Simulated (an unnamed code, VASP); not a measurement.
# Sr (fcc): VASP beside the unnamed code

Aim: how closely do two programs agree when they are given the same cell, functional and k mesh? The cell is taken from a series of runs on this material, whose earlier steps may have relaxed, scaled, displaced or heated it; both programs get it as it stands.

Main program and level: unnamed code; plane waves, with VASP 6.6.1 beside it; PBE0.

**1. Starting point**

The structure is cubic, space group Fm-3m (No. 225). Conventional cell: a = 5.922 Å, b = 5.922 Å, c = 5.922 Å, α = 90.00°, β = 90.00°, γ = 90.00°. Sr has 12 Sr at 4.19 Å nearest.

As a file:

```cif
data_structure
_symmetry_space_group_name_H-M 'P 1'
_symmetry_Int_Tables_number 1
_cell_length_a 4.1877
_cell_length_b 4.1877
_cell_length_c 4.1877
_cell_angle_alpha 60.000
_cell_angle_beta 60.000
_cell_angle_gamma 60.000
_cell_volume 51.93
loop_
_atom_site_label
_atom_site_type_symbol
_atom_site_fract_x
_atom_site_fract_y
_atom_site_fract_z
_atom_site_occupancy
Sr1 Sr 0.00000 0.00000 0.00000 1
```

**2. VASP: single point, PBE0**

With cell and atoms fixed, the geometry can't cause a difference; cores, projectors, grids and the points listed under the comparison can.

Lines of VASP's logs that name or quote its potential files are left out.

The run reads the wave functions of an earlier VASP run, which isn't shown here.

INCAR

```
SYSTEM = Sr
PREC = Accurate
ENCUT = 400
EDIFF = 1E-06
NELM = 100
ISMEAR = -1
SIGMA = 0.05
LREAL = .FALSE.
ALGO = Normal
LHFCALC = .TRUE.
AEXX = 0.25
GGA = PE
LASPH = .TRUE.
NBANDS = 11
PRECFOCK = Fast
LORBIT = 11
LWAVE = .FALSE.
LCHARG = .FALSE.
KPAR = 8
ISIF = 2
```

POSCAR

```
Sr
1.0
    0.0000000000      2.9611733559      2.9611733559
    2.9611733559      0.0000000000      2.9611733559
    2.9611733559      2.9611733559      0.0000000000
Sr
1
Direct
    0.0000000000      0.0000000000      0.0000000000
```

KPOINTS

```
Automatic mesh
0
Gamma
7 7 7
0 0 0
```

PAW data sets: Sr_sv (PBE family, release 64).

Command:

```sh
> mpirun -np 8 vasp_std
```

Numbers of over 12 decimals in the logs are rounded to 6 here.

Output:

```text
[banner, memory and clock lines left out]
running    8 mpi-ranks, on    1 nodes
 distrk:  each k-point on    1 cores,    8 groups
 distr:  one band on    1 cores,    1 groups

 POSCAR found type information on POSCAR Sr
 POSCAR found :  1 types and       1 ions
|                                                                             |
|           W    W    AA    RRRRR   N    N  II  N    N   GGGG   !!!           |
|           W    W   A  A   R    R  NN   N  II  NN   N  G    G  !!!           |
|           W    W  A    A  R    R  N N  N  II  N N  N  G       !!!           |
|           W WW W  AAAAAA  RRRRR   N  N N  II  N  N N  G  GGG   !            |
|           WW  WW  A    A  R   R   N   NN  II  N   NN  G    G                |
|           W    W  A    A  R    R  N    N  II  N    N   GGGG   !!!           |
|                                                                             |
|     For optimal performance we recommend to set                             |
|       NCORE = 2 up to number-of-cores-per-socket                            |
|     NCORE specifies how many cores store one orbital (NPAR=cpu/NCORE).      |
|     This setting can greatly improve the performance of VASP for DFT.       |
|     The default, NCORE=1 might be grossly inefficient on modern             |
|     multi-core architectures or massively parallel machines. Do your        |
|     Unfortunately you need to use the default for GW and RPA                |
|     calculations (for HF NCORE is supported but not extensively tested      |
|     yet).                                                                   |
|                                                                             |

 LDA part: xc-table for (Slater+PW92), standard interpolation
 found WAVECAR, reading the header
 POSCAR, INCAR and KPOINTS ok, starting setup
 FFT: planning ... GRIDC
 FFT: planning ... GRID_SOFT
 FFT: planning ... GRID
 reading WAVECAR
 the WAVECAR file was read successfully
 initial charge from wavefunction
 entering main loop
       N       E                     dE             d eps       ncg     rms          rms(c)
DAV:   1    -0.157296976840E+01   -0.15730E+01   -0.18395E-01   479   0.262E+00    0.109E+00
DAV:   2    -0.158547344070E+01   -0.12504E-01   -0.22708E-02   543   0.432E-01    0.590E-01
DAV:   3    -0.158649867844E+01   -0.10252E-02   -0.56985E-03   554   0.184E-01    0.271E-01
DAV:   4    -0.158636831045E+01    0.13037E-03   -0.13705E-03   507   0.112E-01    0.151E-01
DAV:   5    -0.158618471451E+01    0.18360E-03   -0.34164E-04   608   0.707E-02    0.903E-02
DAV:   6    -0.158608095723E+01    0.10376E-03   -0.80237E-05   526   0.389E-02    0.571E-02
DAV:   7    -0.158603554285E+01    0.45414E-04   -0.32832E-05   546   0.250E-02    0.367E-02
DAV:   8    -0.158601881551E+01    0.16727E-04   -0.16089E-05   544   0.154E-02    0.228E-02
DAV:   9    -0.158601358711E+01    0.52284E-05   -0.94586E-06   562   0.937E-03    0.137E-02
DAV:  10    -0.158601232846E+01    0.12587E-05   -0.46029E-06   469   0.555E-03    0.793E-03
DAV:  11    -0.158601219761E+01    0.13085E-06   -0.22123E-06   406   0.322E-03
   1 F= -.15860122E+01 E0= -.15856718E+01  d E =-.680860E-03
```

From OUTCAR (step 2):

```text
ion  position               nearest neighbor table
   1  0.000  0.000  0.000-

  LATTYP: Found a face centered cubic cell.
 ALAT       =     5.9223467118

 Subroutine GETGRP returns: Found 48 space group operations
 (whereof 48 operations were pure point group operations)

The static configuration has the point symmetry O_h .

 Found     20 irreducible k-points:

   k-points           NKPTS =     20   k-points in BZ     NKDIM =    343   number of bands    NBANDS=     11

   dimension x,y,z NGX =    28 NGY =   28 NGZ =   28
   dimension x,y,z NGXF=    56 NGYF=   56 NGZF=   56

   ENCUT  =  400.0 eV  29.40 Ry    5.42 a.u.   6.83  6.83  6.83*2*pi/ulx,y,z

   NELECT =      10.0000    total number of electrons

 k-points in reciprocal lattice and weights: Automatic mesh
   0.00000000  0.00000000  0.00000000       0.003
   0.14285714  0.00000000  0.00000000       0.023
   0.28571429  0.00000000  0.00000000       0.023
   0.42857143  0.00000000  0.00000000       0.023
   0.14285714  0.14285714  0.00000000       0.017
   0.28571429  0.14285714  0.00000000       0.070
   0.42857143  0.14285714  0.00000000       0.070
  -0.42857143  0.14285714  0.00000000       0.070
  -0.28571429  0.14285714  0.00000000       0.070
[...]
-0.42857143  0.42857143  0.14285714       0.070
  -0.28571429  0.42857143  0.14285714       0.070

  exchange ACFDT corr.  =         0.00000000  see jH, gK, PRB 81, 115126

 average (electrostatic) potential at core
       1 -35.9646

 E-fermi :   1.8263

 k-point     1 :       0.0000    0.0000    0.0000
  band No.  band energies     occupation
      1     -38.1105      2.00000
      2     -18.6719      2.00000
      3     -18.6719      2.00000
      4     -18.6719      2.00000
      5      -3.0548      2.00000
      6       5.2065      0.00000
      7       5.2065      0.00000
      8       5.2065      0.00000
      9       6.8767      0.00000
     10       6.8767      0.00000
    ...

 k-point     2 :       0.1429    0.0000    0.0000
  band No.  band energies     occupation
      1     -38.1068      2.00000
      2     -18.7234      2.00000
      3     -18.6783      2.00000
      4     -18.6783      2.00000
      5      -2.6518      2.00000
      6       4.6449      0.00000
      7       5.3474      0.00000
      8       5.3474      0.00000
      9       6.6800      0.00000
     10       6.6800      0.00000
    ...

 k-point     3 :       0.2857    0.0000    0.0000
  band No.  band energies     occupation
      1     -38.0984      2.00000
      2     -18.8357      2.00000
      3     -18.6927      2.00000
      4     -18.6927      2.00000
      5      -1.5402      2.00000
      6       3.5947      0.00000
      7       5.2895      0.00000
      8       5.2895      0.00000
      9       6.9591      0.00000
     10       6.9591      0.00000
    ...

  Total        0.2838199      0.2838199      0.2838199      0.0000000      0.0000000      0.0000000
  in kB        8.7565269      8.7565269      8.7565269      0.0000000      0.0000000      0.0000000
  external PRESSURE =       8.7565269 kB  Pullay stress =       0.0000000 kB

  energy-cutoff  :      400.00
  volume of cell :       51.93
      direct lattice vectors                 reciprocal lattice vectors
     0.000000000  2.961173356  2.961173356    -0.168851985  0.168851985  0.168851985
     2.961173356  0.000000000  2.961173356     0.168851985 -0.168851985  0.168851985
     2.961173356  2.961173356  0.000000000     0.168851985  0.168851985 -0.168851985

 POSITION                                       TOTAL-FORCE (eV/Angst)
 -----------------------------------------------------------------------------------
      0.00000      0.00000      0.00000        -0.000000      0.000000      0.000000
 -----------------------------------------------------------------------------------
    total drift:                               -0.000000      0.000000     -0.000000

  FREE ENERGIE OF THE ION-ELECTRON SYSTEM (eV)
  ---------------------------------------------------
  free  energy   TOTEN  =        -1.5860121976 eV

  energy  without entropy=       -1.5853313380  energy(sigma->0) =       -1.58567177

 total charge
# of ion       s       p       d       tot
------------------------------------------
    1        2.061   5.772   0.123   7.956

[... 3 further parts left out ...]
```

The run ends at a pressure of 0.88 GPa.

[end of part 1 of 2]

[Lines on the potential files, build, host, timing and source positions are cut from VASP's logs without a mark.]

[Logs are printed without paths, hosts, clocks, repeated set-up lines and the standing remarks that a program may print on its own settings, such as how far it seeks lower states.]

[Hosts, paths, dates, database ids (printed as entryN), source tags and the programs' standing remarks are cut or masked in the printed files.]

[VASP runs that did not converge can be left out without a line of their own.]
